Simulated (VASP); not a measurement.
# Li2Pt (P6/mmm) in VASP: further runs, part 2 of 2

VASP 6.6.1. Earlier steps stand in the parts before.

**4. Single point, PBEsol**

This run uses another cell than the first one, of 13.46 Å³/atom.

Contents of INCAR:

```
PREC = Accurate
ENCUT = 520
EDIFF = 1E-7
ISMEAR = 0
SIGMA = 0.1
LREAL = F
LASPH = T
NELM = 100
ALGO = Normal
ISIF = 2
LWAVE = F
LCHARG = T
GGA = PS
LELF = T
LVHAR = T
NBANDS = 15
```

Contents of KPOINTS:

```
regular mesh
0
Gamma
  6 6 6
```

Contents of POSCAR:

```
Li2Pt
1.0
    4.1860000000      0.0000000000      0.0000000000
   -2.0930000000      3.6251823402      0.0000000000
    0.0000000000      0.0000000000      2.6610000000
Li Pt
2 1
Direct
    0.3333333333      0.6666666667      0.5000000000
    0.6666666667      0.3333333333      0.5000000000
    0.0000000000      0.0000000000      0.0000000000
```

Potentials or basis: VASP PAW PBE potentials, release 64 (Li_sv, Pt).

Launch:

```bash
$ cat potpaw_PBE.64/Li_sv/POTCAR potpaw_PBE.64/Pt/POTCAR > POTCAR
$ mpirun -np 1 vasp_std > vasp.out
```

OUTCAR:

```text
PREC = Accurate
   ENCUT = 520
   EDIFF = 1E-7
   ISMEAR = 0
   LREAL = F
   LASPH = T
   NELM = 100
   ISIF = 2
   GGA = PS

 ion  position               nearest neighbor table
   1  0.333  0.667  0.500-   2 2.42   2 2.42   2 2.42   3 2.76   3 2.76   3 2.76   3 2.76   3 2.76
                             3 2.76
   2  0.667  0.333  0.500-   1 2.42   1 2.42   1 2.42   3 2.76   3 2.76   3 2.76   3 2.76   3 2.76
                             3 2.76
   3  0.000  0.000  0.000-   1 2.76   2 2.76   1 2.76   2 2.76   1 2.76   1 2.76   2 2.76   2 2.76
                             2 2.76   2 2.76   1 2.76   1 2.76

  LATTYP: Found a hexagonal cell.
 ALAT       =     4.1860000000
 C/A-ratio  =     0.6356903966

  Lattice vectors:

 A1 = (   4.1860000000,   0.0000000000,   0.0000000000)
 A2 = (  -2.0930000000,   3.6251823402,   0.0000000000)
 A3 = (   0.0000000000,   0.0000000000,   2.6610000000)

Analysis of symmetry for initial positions (statically):
=====================================================================
 Subroutine PRICEL returns:
 Original cell was already a primitive cell.

 Routine SETGRP: Setting up the symmetry group for a
 hexagonal supercell.

 Subroutine GETGRP returns: Found 24 space group operations
 (whereof 24 operations were pure point group operations)
 out of a pool of 24 trial point group operations.

The static configuration has the point symmetry D_6h.

Analysis of symmetry for dynamics (positions and initial velocities):
=====================================================================
 Subroutine PRICEL returns:
 Original cell was already a primitive cell.

 Routine SETGRP: Setting up the symmetry group for a
 hexagonal supercell.

 Subroutine GETGRP returns: Found 24 space group operations
 (whereof 24 operations were pure point group operations)
 out of a pool of 24 trial point group operations.

The dynamic configuration has the point symmetry D_6h.

 Subroutine INISYM returns: Found 24 space group operations
 (whereof 24 operations are pure point group operations),
 and found     1 'primitive' translations

[... 124 lines left out ...]
   IVDW    =     0    specifies the selected vdW correction
   LEPSILON=     F    determine dielectric tensor
   LRPA    =     F    only Hartree local field effects (RPA)
 non-spin polarized calculation
 Gauss-broadening in eV      SIGMA  =   0.10
  energy-cutoff  :      520.00
  volume of cell :       40.38
 maximum number of plane-waves:      1102
 NGX is ok and might be reduce to    32
   NGX = 15   NGY = 15   NGZ =  9

 number of electron      15.9999993 magnetization

 Free energy of the ion-electron system (eV)
  ---------------------------------------------------
  ext. energy  EPLUGINS =         0.00000000
  ---------------------------------------------------
  free energy    TOTEN  =       -12.41824016 eV

  energy without entropy =      -12.41365478  energy(sigma->0) =      -12.41594747

 E-fermi :   5.1827     XC(G=0): -10.2957

 val. band max:        4.8484165670   @ k =   0.3333   0.0000   0.0000
 cond. band min:       5.2408041395   @ k =   0.3333   0.1667   0.1667
 fundamental gap:      0.3923875726
 Fermi energy:         5.1827014894

 k-point     1 :       0.0000    0.0000    0.0000
  band No.  band energies     occupation
      1     -39.9838      2.00000
      2     -39.8711      2.00000
      3      -1.5640      2.00000
      4       0.7345      2.00000
      5       1.7985      2.00000
      6       1.7985      2.00000
      7       4.4900      2.00000
      8       4.4900      2.00000
      9       8.9178      0.00000
     10       8.9178      0.00000
     11      11.4902      0.00000
     12      11.4902      0.00000
     13      14.1641      0.00000
     14      15.1453      0.00000
[... 401 lines left out ...]
      2     -39.8669      2.00000
      3       1.0612      2.00000
      4       1.1889      2.00000
      5       2.1468      2.00000
      6       3.0306      2.00000
      7       3.3173      2.00000
      8       6.0320      0.00000
      9       6.8572      0.00000
     10      10.0003      0.00000
     11      12.4569      0.00000
     12      12.5668      0.00000
     13      12.8833      0.00000
     14      13.5361      0.00000
     15      15.6982      0.00000

 [... further k-points ...]
[... 5 lines left out ...]
  --------------------------------------------------------------------------------------
  -------------------------------------------------------------------------------------
  Total       -0.3846370     -0.3846370     -0.5381837      0.0000000     -0.0000000      0.0000000
  in kB      -15.2611637    -15.2611637    -21.3534066      0.0000000     -0.0000000      0.0000000
  external PRESSURE =     -17.2919113 kB  Pullay stress =       0.0000000 kB

 VOLUME and BASIS-vectors are now :
 -----------------------------------------------------------------------------
  energy-cutoff  :      520.00
  volume of cell :       40.38
      direct lattice vectors                 reciprocal lattice vectors
     4.186000000  0.000000000  0.000000000     0.238891543  0.137924097  0.000000000
    -2.093000000  3.625182340  0.000000000     0.000000000  0.275848194  0.000000000
     0.000000000  0.000000000  2.661000000     0.000000000  0.000000000  0.375798572

 POSITION                                       TOTAL-FORCE (eV/Angst)
 -----------------------------------------------------------------------------------
     -0.00000      2.41679      1.33050        -0.000000     -0.000000      0.000000
      2.09300      1.20839      1.33050         0.000000      0.000000      0.000000
      0.00000      0.00000      0.00000        -0.000000      0.000000      0.000000
 -----------------------------------------------------------------------------------
    total drift:                                0.000000     -0.000000     -0.000000

  FREE ENERGIE OF THE ION-ELECTRON SYSTEM (eV)
  ---------------------------------------------------
  free  energy   TOTEN  =       -12.4182401593 eV

  energy  without entropy=      -12.4136547790  energy(sigma->0) =      -12.41594747
```

OSZICAR:

```text
N       E                     dE             d eps       ncg     rms          rms(c)
DAV:   1     0.730921764889E+02    0.73092E+02   -0.70418E+03   864   0.109E+03
DAV:   2    -0.589547141985E+01   -0.78988E+02   -0.71388E+02   994   0.240E+02
DAV:   3    -0.130182427096E+02   -0.71228E+01   -0.69846E+01  1623   0.482E+01
DAV:   4    -0.131108677369E+02   -0.92625E-01   -0.92551E-01   917   0.768E+00
DAV:   5    -0.131122373894E+02   -0.13697E-02   -0.13694E-02  1244   0.726E-01    0.756E+00
DAV:   6    -0.126449010364E+02    0.46734E+00   -0.27227E+00   889   0.137E+01    0.256E+00
DAV:   7    -0.124393664733E+02    0.20553E+00   -0.29017E-01   903   0.499E+00    0.101E+00
DAV:   8    -0.124216878920E+02    0.17679E-01   -0.30114E-02  1129   0.127E+00    0.497E-01
DAV:   9    -0.124181761569E+02    0.35117E-02   -0.10466E-02  1058   0.883E-01    0.982E-02
DAV:  10    -0.124182393286E+02   -0.63172E-04   -0.17057E-04  1117   0.109E-01    0.184E-02
DAV:  11    -0.124182400679E+02   -0.73929E-06   -0.17003E-05  1155   0.337E-02    0.331E-03
DAV:  12    -0.124182401896E+02   -0.12170E-06   -0.86833E-07  1087   0.697E-03    0.134E-03
DAV:  13    -0.124182401593E+02    0.30240E-07   -0.75101E-08   936   0.254E-03
   1 F= -.12418240E+02 E0= -.12415947E+02  d E =-.458538E-02
```

stdout:

```text
POSCAR found type information on POSCAR LiPt
 POSCAR found :  2 types and       3 ions
 scaLAPACK will be used
 -----------------------------------------------------------------------------
|                                                                             |
|                                                                             |
|     You enforced a specific xc type in the INCAR file but a different       |
|     I HOPE YOU KNOW WHAT YOU ARE DOING!                                     |
|                                                                             |
 -----------------------------------------------------------------------------

 LDA part: xc-table for (Slater+PW92), standard interpolation
 POSCAR, INCAR and KPOINTS ok, starting setup
 FFT: planning ... GRIDC
 FFT: planning ... GRID_SOFT
 FFT: planning ... GRID
 WAVECAR not read
 entering main loop
```

It took 21 s on 1 thread of AMD EPYC 7R43 (Zen 3), shared host; peak memory 0.13 GiB.

What came out:

| Quantity | Value |
| --- | --- |
| Free energy | -12.4182 eV |
| Band gap on the k mesh | zero (bands 8 and 9 overlap by 1.79 eV) |

Levels at points of the mesh, in eV from the Fermi level:
| k point | band 4 | band 5 | band 6 | band 7 | band 8 | band 9 | band 10 | band 11 | band 12 | band 13 |
| --- | --- | --- | --- | --- | --- | --- | --- | --- | --- | --- |
| (0.00, 0.00, 0.00) | -4.45 | -3.38 | -3.38 | -0.69 | -0.69 | 3.74 | 3.74 | 6.31 | 6.31 | 8.98 |
| (0.50, 0.00, 0.00) | -3.93 | -2.35 | -2.34 | -2.04 | -0.82 | -0.72 | 0.43 | 7.50 | 12.12 | 12.45 |
| (0.00, 0.00, 0.50) | -3.81 | -3.81 | -2.21 | -2.21 | 0.42 | 2.80 | 6.46 | 6.46 | 7.22 | 10.41 |
| (0.50, 0.00, 0.50) | -4.05 | -2.92 | -1.74 | -1.29 | 0.43 | 0.97 | 4.26 | 7.13 | 7.72 | 7.72 |

Caveat: the k points lie up to 0.39 Å⁻¹ apart, too coarse for converged energies and pressures of a metal; the cutoff is under 1.25 times the usual one of these potentials, so pressure, stress and relaxed cells hold a basis-set (Pulay) error; the PAW data sets were made with another functional, which shifts forces and pressure a little; spin-orbit coupling is left out, which moves the levels of the heavy elements.

**5. Summary**

| task | cell | k mesh | cutoff (eV) | smearing | gap on the mesh (eV) |
| --- | --- | --- | --- | --- | --- |
| single point | a = 4.164, b = 4.164, c = 2.636 Å, angles 90.0, 90.0, 120.0°, 3 atoms | 12 × 12 × 16 | 520 | gaussian 0.3 eV | none |
| relaxation of cell and atoms | relaxed from a = 4.186, b = 4.186, c = 2.661 Å, angles 90.0, 90.0, 120.0°, 3 atoms | 12 × 12 × 16 | 600 | gaussian 0.3 eV | none |
| single point | a = 4.186, b = 4.186, c = 2.661 Å, angles 90.0, 90.0, 120.0°, 3 atoms | 6 × 6 × 6 | 520 | gaussian 0.1 eV | none |

Alike in all rows: level PBEsol; potentials or basis VASP PAW PBE potentials, release 64 (Li_sv, Pt); no spin polarisation.

Caveats: some runs use coarse meshes; the cutoff is under 1.25 times the usual one of these potentials, so pressure, stress and relaxed cells hold a basis-set (Pulay) error; the PAW data sets were made with another functional, which shifts forces and pressure a little; spin-orbit coupling is left out, which moves the levels of the heavy elements; so wide a smearing shifts energies and pressures (at least some runs).

Absolute energies hang on the potentials; compare differences alone.
